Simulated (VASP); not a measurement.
Wanted: the native input for a VASP 6.6.1 run.

- Task: single point
- Functional: PBE
- Potentials or basis: VASP PAW PBE potentials, release 64 (Co, Cr_pv)
- Cutoff: 520 eV
- k mesh: 7 × 7 × 7
- Occupations: fermi-dirac, width 0.05 eV
- Spin: collinear spin, ferromagnetic start
- Starting moments: [2.0, 2.0, 3.0, 3.0, 3.0, 3.0] μB
- Further INCAR settings: ALGO = Normal; EDIFF = 1e-07; NBANDS = 46

The structure of Cr2Co lies in POSCAR:

```
Cr2Co
1.0
    0.0000000000      3.2690880000      3.2690880000
    3.2690880000      0.0000000000      3.2690880000
    3.2690880000      3.2690880000      0.0000000000
Co Cr
2 4
Direct
   -0.0002950000     -0.0066220000      0.0037630000
    0.2559240000      0.2452730000      0.2409560000
    0.6078190000      0.6312690000      0.6183130000
    0.1149580000      0.6318150000      0.6283080000
    0.6299320000      0.1448550000      0.6088300000
    0.6283410000      0.6208680000      0.1233160000
```

The cell comes from a database or a generator and needn't be the stable form of this composition.

The cell isn't the ideal one: atoms moved at random, drawn with an rms of 0.05 Å.

The input as run:

INCAR

```
SYSTEM = Cr2Co
ALGO = Normal
EDIFF = 1E-7
ENCUT = 520
GGA = PE
ISIF = 2
ISMEAR = -1
ISPIN = 2
LASPH = .True.
LCHARG = .False.
LMAXMIX = 4
LORBIT = 11
LREAL = .False.
LWAVE = .False.
MAGMOM = 2 2 3 3 3 3
NBANDS = 46
NELM = 120
PREC = Accurate
SIGMA = 0.05
```

KPOINTS

```
k-points
0
Gamma
  7 7 7
  0 0 0
```

Potentials or basis: VASP PAW PBE potentials, release 64 (Co, Cr_pv).

The run is started by

```console
$ cat potpaw_PBE.64/Co/POTCAR potpaw_PBE.64/Cr_pv/POTCAR > POTCAR
$ mpirun -np 1 vasp_std > vasp.out
```

It gave:

```
Pressure                                              : -0.7 GPa
Largest force                                         : 1.211 eV/Å
Band gap on the k mesh                                : none (metal or under the smearing width)
Net moment                                            : 0.81 μB per cell
Site moments                                          : Co +0.28, +0.71; Cr -0.03, -0.01, -0.04, -0.05 μB
Valence electrons inside the program's atomic spheres : Co 8.12; Cr 11.23, 11.22
```

Wall time 43 min on 1 thread of Intel(R) Xeon(R) Platinum 8259CL CPU @ 2.50GHz (Skylake/Cascade Lake), on a shared host, peak memory 0.81 GiB.
